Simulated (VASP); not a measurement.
# Relaxed cell of SnAs: a test of cutoff and mesh

How far does the relaxed cell of SnAs depend on cutoff and k mesh? The starting structure is a computed structure from the Materials Project.

Calculated with VASP 6.6.1; Kohn-Sham DFT with plane waves and PAW; PBEsol.

### Step 1. Starting point

Symmetry: Fm-3m, No. 225, cubic system. Conventional cell: a = 5.754 Å, b = 5.754 Å, c = 5.754 Å, α = 90.00°, β = 90.00°, γ = 90.00°. Nearest to Sn lie 6 As at 2.88 Å. Nearest to As lie 6 Sn at 2.88 Å. Farther neighbours are not listed.

### Step 2. Reference relaxation

Contents of INCAR:

```
SYSTEM = SnAs
PREC = Accurate
ENCUT = 450
EDIFF = 1E-06
NELM = 100
ISMEAR = 1
SIGMA = 0.1
LREAL = .FALSE.
ALGO = Normal
GGA = PS
NBANDS = 15
LORBIT = 11
LWAVE = .FALSE.
LCHARG = .FALSE.
KPAR = 2
IBRION = 2
NSW = 50
ISIF = 3
EDIFFG = -0.01
```

Contents of POSCAR:

```
SnAs
1.0
    0.0000000000      2.8768709376      2.8768709376
    2.8768709376      0.0000000000      2.8768709376
    2.8768709376      2.8768709376      0.0000000000
Sn As
1 1
Direct
    0.5000000000      0.5000000000      0.5000000000
    0.0000000000      0.0000000000      0.0000000000
```

Contents of KPOINTS:

```
Automatic mesh
0
Gamma
8 8 8
0 0 0
```

Potentials, in the order of the species: Sn_d and As (PBE family, release 64).

On the command line:

```console
$ mpirun -np 2 vasp_std
```

Log:

```text
[banner, memory and clock lines left out]
running    2 mpi-ranks, on    1 nodes
 distrk:  each k-point on    1 cores,    2 groups
 distr:  one band on    1 cores,    1 groups

 POSCAR found type information on POSCAR SnAs
 POSCAR found :  2 types and       2 ions
|                                                                             |
|               ----> ADVICE to this user running VASP <----                  |
|                                                                             |
|     You enforced a specific xc type in the INCAR file but a different       |
|     [... a line on the potential file left out ...]
|     I HOPE YOU KNOW WHAT YOU ARE DOING!                                     |
|                                                                             |

 LDA part: xc-table for (Slater+PW92), standard interpolation
 POSCAR, INCAR and KPOINTS ok, starting setup
 FFT: planning ... GRIDC
 FFT: planning ... GRID_SOFT
 FFT: planning ... GRID
 WAVECAR not read
 entering main loop
       N       E                     dE             d eps       ncg     rms          rms(c)
DAV:   1     0.101222290332E+03    0.10122E+03   -0.90123E+03   877   0.146E+03
DAV:   2    -0.171723271980E+01   -0.10294E+03   -0.10024E+03   954   0.345E+02
DAV:   3    -0.944606137486E+01   -0.77288E+01   -0.76458E+01  1080   0.819E+01
DAV:   4    -0.961369942979E+01   -0.16764E+00   -0.16762E+00  1024   0.131E+01
DAV:   5    -0.961843472454E+01   -0.47353E-02   -0.47352E-02  1186   0.219E+00    0.266E+00
DAV:   6    -0.951165947567E+01    0.10678E+00   -0.20475E-01  1322   0.488E+00    0.156E+00
DAV:   7    -0.950292801089E+01    0.87315E-02   -0.48477E-02  1154   0.178E+00    0.519E-01
DAV:   8    -0.950203924867E+01    0.88876E-03   -0.44980E-03  1109   0.757E-01    0.673E-02
DAV:   9    -0.950202329771E+01    0.15951E-04   -0.46143E-04  1171   0.251E-01    0.568E-02
DAV:  10    -0.950202247192E+01    0.82578E-06   -0.37891E-05  1031   0.454E-02    0.316E-02
DAV:  11    -0.950201949738E+01    0.29745E-05   -0.15050E-05  1318   0.409E-02    0.304E-03
DAV:  12    -0.950201939653E+01    0.10085E-06   -0.12723E-06   797   0.995E-03
   1 F= -.95020194E+01 E0= -.95016350E+01  d E =-.950202E+01
 curvature:   0.00 expect dE= 0.000E+00 dE for cont linesearch  0.000E+00
 trial: gam= 0.00000 g(F)=  0.302E-58 g(S)=  0.975E-02 ort = 0.000E+00 (trialstep = 0.100E+01)
 search vector abs. value=  0.975E-02
 bond charge predicted
       N       E                     dE             d eps       ncg     rms          rms(c)
DAV:   1    -0.961626871665E+01   -0.11425E+00   -0.23056E+00  1073   0.249E+01    0.184E+00
DAV:   2    -0.952690642827E+01    0.89362E-01   -0.14529E-01  1087   0.710E+00    0.819E-01
DAV:   3    -0.950520104201E+01    0.21705E-01   -0.58417E-02  1095   0.412E+00    0.120E-01
DAV:   4    -0.950471249559E+01    0.48855E-03   -0.22657E-03   905   0.514E-01    0.607E-02
DAV:   5    -0.950447690785E+01    0.23559E-03   -0.17903E-04  1267   0.130E-01    0.123E-02
DAV:   6    -0.950447044722E+01    0.64606E-05   -0.15704E-05  1101   0.583E-02    0.609E-03
DAV:   7    -0.950447039376E+01    0.53454E-07   -0.13408E-06   641   0.117E-02
   2 F= -.95044704E+01 E0= -.95038914E+01  d E =-.245100E-02
 trial-energy change:   -0.002451  1 .order   -0.002578   -0.009755    0.004599
 step:   0.6678(harm=  0.6796)  dis= 0.00000  next Energy=    -9.505239 (dE=-0.322E-02)
 bond charge predicted
       N       E                     dE             d eps       ncg     rms          rms(c)
DAV:   1    -0.951752273480E+01   -0.13052E-01   -0.26325E-01  1066   0.881E+00    0.604E-01
DAV:   2    -0.950781460918E+01    0.97081E-02   -0.15492E-02  1080   0.226E+00    0.273E-01
DAV:   3    -0.950535771781E+01    0.24569E-02   -0.68883E-03  1111   0.139E+00    0.381E-02
DAV:   4    -0.950529769814E+01    0.60020E-04   -0.26574E-04   954   0.184E-01    0.193E-02
DAV:   5    -0.950526571906E+01    0.31979E-04   -0.18988E-05  1354   0.407E-02    0.511E-03
DAV:   6    -0.950526351181E+01    0.22072E-05   -0.36710E-06   933   0.320E-02    0.195E-03
DAV:   7    -0.950526331810E+01    0.19371E-06   -0.19814E-07   498   0.533E-03
   3 F= -.95052633E+01 E0= -.95047319E+01  d E =-.324392E-02
 curvature:  -0.34 expect dE=-0.363E-07 dE for cont linesearch -0.363E-07
 trial: gam= 0.00000 g(F)=  0.159E-58 g(S)=  0.107E-06 ort =-0.323E-04 (trialstep = 0.934E+00)
 search vector abs. value=  0.107E-06
 reached required accuracy - stopping structural energy minimisation
```

It took 19 s on 2 MPI ranks of AMD EPYC 7R43, shared host; peak memory 0.27 GiB.

Lines that name or quote the potential files are left out of all logs, and their timing lines are given in words.

OUTCAR, selected parts (step 2):

```text
ion  position               nearest neighbor table
   1  0.500  0.500  0.500-   2 2.88   2 2.88   2 2.88   2 2.88   2 2.88   2 2.88
   2  0.000  0.000  0.000-   1 2.88   1 2.88   1 2.88   1 2.88   1 2.88   1 2.88

  LATTYP: Found a face centered cubic cell.
 ALAT       =     5.7537418752

 Subroutine GETGRP returns: Found 48 space group operations
 (whereof 48 operations were pure point group operations)

The static configuration has the point symmetry O_h .

 Found     29 irreducible k-points:

   k-points           NKPTS =     29   k-points in BZ     NKDIM =     29   number of bands    NBANDS=     15

   dimension x,y,z NGX =    28 NGY =   28 NGZ =   28
   dimension x,y,z NGXF=    56 NGYF=   56 NGZF=   56

   ENCUT  =  450.0 eV  33.07 Ry    5.75 a.u.   7.04  7.04  7.04*2*pi/ulx,y,z

   NELECT =      19.0000    total number of electrons

 k-points in reciprocal lattice and weights: Automatic mesh
   0.00000000  0.00000000  0.00000000       0.002
   0.12500000  0.00000000  0.00000000       0.016
   0.25000000  0.00000000  0.00000000       0.016
   0.37500000  0.00000000  0.00000000       0.016
   0.50000000  0.00000000  0.00000000       0.008
   0.12500000  0.12500000  0.00000000       0.012
   0.25000000  0.12500000  0.00000000       0.047
   0.37500000  0.12500000  0.00000000       0.047
   0.50000000  0.12500000  0.00000000       0.047
[...]
-0.37500000  0.50000000  0.12500000       0.023
  -0.25000000  0.50000000  0.25000000       0.012

 average (electrostatic) potential at core
       1 -99.9365       2 -47.4388

 E-fermi :   6.8217

 k-point     1 :       0.0000    0.0000    0.0000
  band No.  band energies     occupation
    ...
      6      -6.2593      2.00000
      7       4.2789      2.00000
      8       5.8576      2.00000
      9       5.8576      2.00000
     10       5.8576      2.00000
     11      12.4128      0.00000
     12      12.4128      0.00000
     13      12.4128      0.00000
     14      12.9376      0.00000
     15      12.9376      0.00000

 k-point     2 :       0.1250    0.0000    0.0000
  band No.  band energies     occupation
    ...
      6      -6.0717      2.00000
      7       2.9576      2.00000
      8       5.8791      2.00000
      9       5.8791      2.00000
     10       6.8044      1.28791
     11      11.3910      0.00000
     12      11.3910      0.00000
     13      11.4444      0.00000
     14      12.9419      0.00000
     15      13.3784      0.00000

 k-point     3 :       0.2500    0.0000    0.0000
  band No.  band energies     occupation
    ...
      5     -14.5028      2.00000
      6      -5.5259      2.00000
      7       1.0362      2.00000
      8       5.9779      2.00000
      9       5.9779      2.00000
     10       7.5704     -0.00000
     11       9.9194      0.00000
     12       9.9194      0.00000
     13      10.3365      0.00000
     14      13.4623      0.00000
    ...

  Total        0.0012156      0.0012156      0.0012156     -0.0000000      0.0000000     -0.0000000
  in kB        0.0416339      0.0416339      0.0416339     -0.0000000      0.0000000     -0.0000000
  external PRESSURE =       0.0416339 kB  Pullay stress =       0.0000000 kB

  energy-cutoff  :      450.00
  volume of cell :       46.78
      direct lattice vectors                 reciprocal lattice vectors
     0.000000000  2.859855775  2.859855775    -0.174833991  0.174833991  0.174833991
     2.859855775  0.000000000  2.859855775     0.174833991 -0.174833991  0.174833991
     2.859855775  2.859855775 -0.000000000     0.174833991  0.174833991 -0.174833991

 POSITION                                       TOTAL-FORCE (eV/Angst)
 -----------------------------------------------------------------------------------
      2.85986      2.85986      2.85986        -0.000000     -0.000000     -0.000000
      0.00000      0.00000     -0.00000         0.000000      0.000000      0.000000
 -----------------------------------------------------------------------------------
    total drift:                                0.000000      0.000000      0.000000

  FREE ENERGIE OF THE ION-ELECTRON SYSTEM (eV)
  ---------------------------------------------------
  free  energy   TOTEN  =        -9.5052633181 eV

  energy  without entropy=       -9.5036690168  energy(sigma->0) =       -9.50473188

 reached required accuracy - stopping structural energy minimisation

 total charge
# of ion       s       p       d       tot
------------------------------------------
    1        1.224   0.945  10.016  12.186
    2        1.265   1.446   0.033   2.744
--------------------------------------------------
tot          2.489   2.391  10.050  14.930

[... 3 further parts left out ...]
```

CONTCAR:

```
SnAs
   1.00000000000000
     0.0000000000000000    2.8598557752100984    2.8598557752100984
     2.8598557752100984    0.0000000000000000    2.8598557752100984
     2.8598557752100984    2.8598557752100984   -0.0000000000000000
  Sn              As
     1     1
Direct
     0.5000000000000000    0.5000000000000000    0.5000000000000000
     0.0000000000000000    0.0000000000000000    0.0000000000000000
```

This run has no spin polarisation. Its electron count is odd, so without a moment it is a metal by construction. The run shows no gap at this level; if that holds and bands cross the Fermi level widely, this k-mesh is coarse for it. The PAW data sets were made with PBE, which is usual practice but a small mismatch for other functionals. The run keeps the 48 symmetry operations of its start, so it cannot find a distortion of lower symmetry.

The reference relaxation ends at 23.390 Å³ an atom.

### Step 3. Relaxation with a cutoff of 240 eV

Against step 2 the input has ENCUT = 240.

INCAR: that of step 2 with these lines changed.

```diff
@@ -2,3 +2,3 @@
 PREC = Accurate
-ENCUT = 450
+ENCUT = 240
 EDIFF = 1E-06
```

POSCAR is that of step 2.

KPOINTS is that of step 2.

On the command line:

```console
$ mpirun -np 2 vasp_std
```

Log:

```text
[banner, memory and clock lines left out]
running    2 mpi-ranks, on    1 nodes
[...]
[... a notice as in an earlier step ...]

 LDA part: xc-table for (Slater+PW92), standard interpolation
 POSCAR, INCAR and KPOINTS ok, starting setup
[...]
entering main loop
       N       E                     dE             d eps       ncg     rms          rms(c)
DAV:   1     0.789082558642E+02    0.78908E+02   -0.65070E+03   898   0.970E+02
DAV:   2    -0.467087367463E+01   -0.83579E+02   -0.81665E+02  1010   0.252E+02
DAV:   3    -0.954082507776E+01   -0.48700E+01   -0.48595E+01  1066   0.590E+01
DAV:   4    -0.961256416284E+01   -0.71739E-01   -0.71734E-01  1045   0.797E+00
[...]
DAV:  10    -0.949840032566E+01    0.21751E-05   -0.33509E-05  1038   0.393E-02    0.311E-02
DAV:  11    -0.949839737758E+01    0.29481E-05   -0.12687E-05  1233   0.332E-02    0.568E-03
DAV:  12    -0.949839711135E+01    0.26623E-06   -0.15403E-06   855   0.115E-02
   1 F= -.94983971E+01 E0= -.94980161E+01  d E =-.949840E+01
[...]
DAV:   6    -0.950170803277E+01    0.79986E-05   -0.15636E-05  1087   0.461E-02    0.916E-03
DAV:   7    -0.950170731201E+01    0.72075E-06   -0.16050E-06   758   0.117E-02
   2 F= -.95017073E+01 E0= -.95011201E+01  d E =-.331020E-02
 trial-energy change:   -0.003310  1 .order   -0.003543   -0.020017    0.012930
 step:   0.5973(harm=  0.6076)  dis= 0.00000  next Energy=    -9.504326 (dE=-0.593E-02)
[...]
N       E                     dE             d eps       ncg     rms          rms(c)
DAV:   1    -0.954119681925E+01   -0.39489E-01   -0.77931E-01  1073   0.142E+01    0.103E+00
DAV:   2    -0.951217923451E+01    0.29018E-01   -0.41870E-02  1066   0.331E+00    0.473E-01
DAV:   3    -0.950465082950E+01    0.75284E-02   -0.20126E-02  1066   0.219E+00    0.665E-02
DAV:   4    -0.950445420875E+01    0.19662E-03   -0.45117E-04   933   0.220E-01    0.340E-02
DAV:   5    -0.950436844170E+01    0.85767E-04   -0.45589E-05  1243   0.573E-02    0.851E-03
DAV:   6    -0.950436469234E+01    0.37494E-05   -0.83064E-06  1080   0.445E-02    0.343E-03
DAV:   7    -0.950436430080E+01    0.39153E-06   -0.48089E-07   526   0.875E-03
   3 F= -.95043643E+01 E0= -.95038059E+01  d E =-.596719E-02
[...]
reached required accuracy - stopping structural energy minimisation
```

Wall time 11 s (2 MPI ranks); peak memory 0.21 GiB; 21 s of CPU time.

OUTCAR, selected parts (step 3):

```text
  Total       -0.0014694     -0.0014694     -0.0014694      0.0000000     -0.0000000     -0.0000000
  in kB       -0.0505790     -0.0505790     -0.0505790      0.0000000     -0.0000000     -0.0000000
  external PRESSURE =      -0.0505790 kB  Pullay stress =       0.0000000 kB

 POSITION                                       TOTAL-FORCE (eV/Angst)
 -----------------------------------------------------------------------------------
      2.85507      2.85507      2.85507        -0.000000     -0.000000      0.000000
      0.00000      0.00000      0.00000         0.000000      0.000000     -0.000000
 -----------------------------------------------------------------------------------
    total drift:                                0.000000     -0.000000      0.000000

  FREE ENERGIE OF THE ION-ELECTRON SYSTEM (eV)
  ---------------------------------------------------
  free  energy   TOTEN  =        -9.5043643008 eV

  energy  without entropy=       -9.5026891173  energy(sigma->0) =       -9.50380591

[... 2 parts as in an earlier step ...]

[... 2 further parts left out ...]
[key lines of the parts left out:]
E-fermi :   6.8850
```

With a cutoff of 240 eV the cell ends at 23.273 Å³ an atom, -0.50 % from the reference.

### Step 4. Relaxation with a 5×5×5 mesh

Against step 2 the input has a 5×5×5 mesh.

INCAR: that of step 3 with these lines changed.

```diff
@@ -2,3 +2,3 @@
 PREC = Accurate
-ENCUT = 240
+ENCUT = 450
 EDIFF = 1E-06
```

POSCAR is that of step 3.

Contents of KPOINTS:

```
Automatic mesh
0
Gamma
5 5 5
0 0 0
```

On the command line:

```console
$ mpirun -np 2 vasp_std
```

Log:

```text
[... set-up lines as in an earlier step ...]
 entering main loop
       N       E                     dE             d eps       ncg     rms          rms(c)
DAV:   1     0.968085161849E+02    0.96809E+02   -0.88034E+03   307   0.148E+03
DAV:   2    -0.234074553270E+01   -0.99149E+02   -0.96242E+02   321   0.326E+02
DAV:   3    -0.945126465019E+01   -0.71105E+01   -0.69655E+01   384   0.774E+01
DAV:   4    -0.959915891996E+01   -0.14789E+00   -0.14788E+00   335   0.127E+01
[...]
DAV:  10    -0.949386544043E+01    0.26965E-04   -0.33818E-04   356   0.165E-01    0.378E-02
DAV:  11    -0.949385533044E+01    0.10110E-04   -0.70301E-05   371   0.806E-02    0.414E-03
DAV:  12    -0.949385468645E+01    0.64399E-06   -0.51634E-06   356   0.180E-02
   1 F= -.94938547E+01 E0= -.94930085E+01  d E =-.949385E+01
[...]
N       E                     dE             d eps       ncg     rms          rms(c)
DAV:   1    -0.968449121829E+01   -0.19064E+00   -0.38281E+00   363   0.318E+01    0.238E+00
[...]
DAV:   6    -0.949804673334E+01    0.27540E-04   -0.29428E-05   394   0.627E-02    0.895E-03
DAV:   7    -0.949804601841E+01    0.71493E-06   -0.27399E-06   314   0.156E-02
   2 F= -.94980460E+01 E0= -.94970500E+01  d E =-.419133E-02
 trial-energy change:   -0.004191  1 .order   -0.004284   -0.016232    0.007664
 step:   0.6742(harm=  0.6793)  dis= 0.00000  next Energy=    -9.499298 (dE=-0.544E-02)
[...]
N       E                     dE             d eps       ncg     rms          rms(c)
DAV:   1    -0.951897027732E+01   -0.20924E-01   -0.42446E-01   363   0.112E+01    0.762E-01
DAV:   2    -0.950342232103E+01    0.15548E-01   -0.25205E-02   370   0.290E+00    0.346E-01
DAV:   3    -0.949950973478E+01    0.39126E-02   -0.10835E-02   377   0.175E+00    0.519E-02
DAV:   4    -0.949943736305E+01    0.72372E-04   -0.37724E-04   300   0.206E-01    0.310E-02
DAV:   5    -0.949936503226E+01    0.72331E-04   -0.41590E-05   369   0.693E-02    0.680E-03
DAV:   6    -0.949935904924E+01    0.59830E-05   -0.43387E-06   370   0.280E-02    0.279E-03
DAV:   7    -0.949935894565E+01    0.10360E-06   -0.32780E-07   150   0.685E-03
   3 F= -.94993589E+01 E0= -.94983935E+01  d E =-.550426E-02
[...]
reached required accuracy - stopping structural energy minimisation
```

Wall time 8.6 s (2 MPI ranks); peak memory 0.23 GiB; 16 s of CPU time.

Parts of OUTCAR (step 4):

```text
  Total        0.0010339      0.0010339      0.0010339      0.0000000     -0.0000000      0.0000000
  in kB        0.0356018      0.0356018      0.0356018      0.0000000     -0.0000000      0.0000000
  external PRESSURE =       0.0356018 kB  Pullay stress =       0.0000000 kB

 POSITION                                       TOTAL-FORCE (eV/Angst)
 -----------------------------------------------------------------------------------
      2.85471      2.85471      2.85471         0.000000     -0.000000      0.000000
      0.00000      0.00000     -0.00000        -0.000000      0.000000     -0.000000
 -----------------------------------------------------------------------------------
    total drift:                                0.000000      0.000000      0.000000

  FREE ENERGIE OF THE ION-ELECTRON SYSTEM (eV)
  ---------------------------------------------------
  free  energy   TOTEN  =        -9.4993589456 eV

  energy  without entropy=       -9.4964626390  energy(sigma->0) =       -9.49839351

[... 1 part as in an earlier step ...]

[... 3 further parts left out ...]
[key lines of the parts left out:]
E-fermi :   6.6067
```

With a 5×5×5 mesh the cell ends at 23.264 Å³ an atom, -0.54 % from the reference.

(Continued in part 2 of 2.)

[Lines on the potential files, build, host, timing and source positions are cut from VASP's logs without a mark.]

[Logs are printed without paths, hosts, clocks, repeated set-up lines and the standing remarks that a program may print on its own settings, such as how far it seeks lower states.]

[Hosts, paths, dates, database ids (printed as entryN), source tags and the programs' standing remarks are cut or masked in the printed files.]
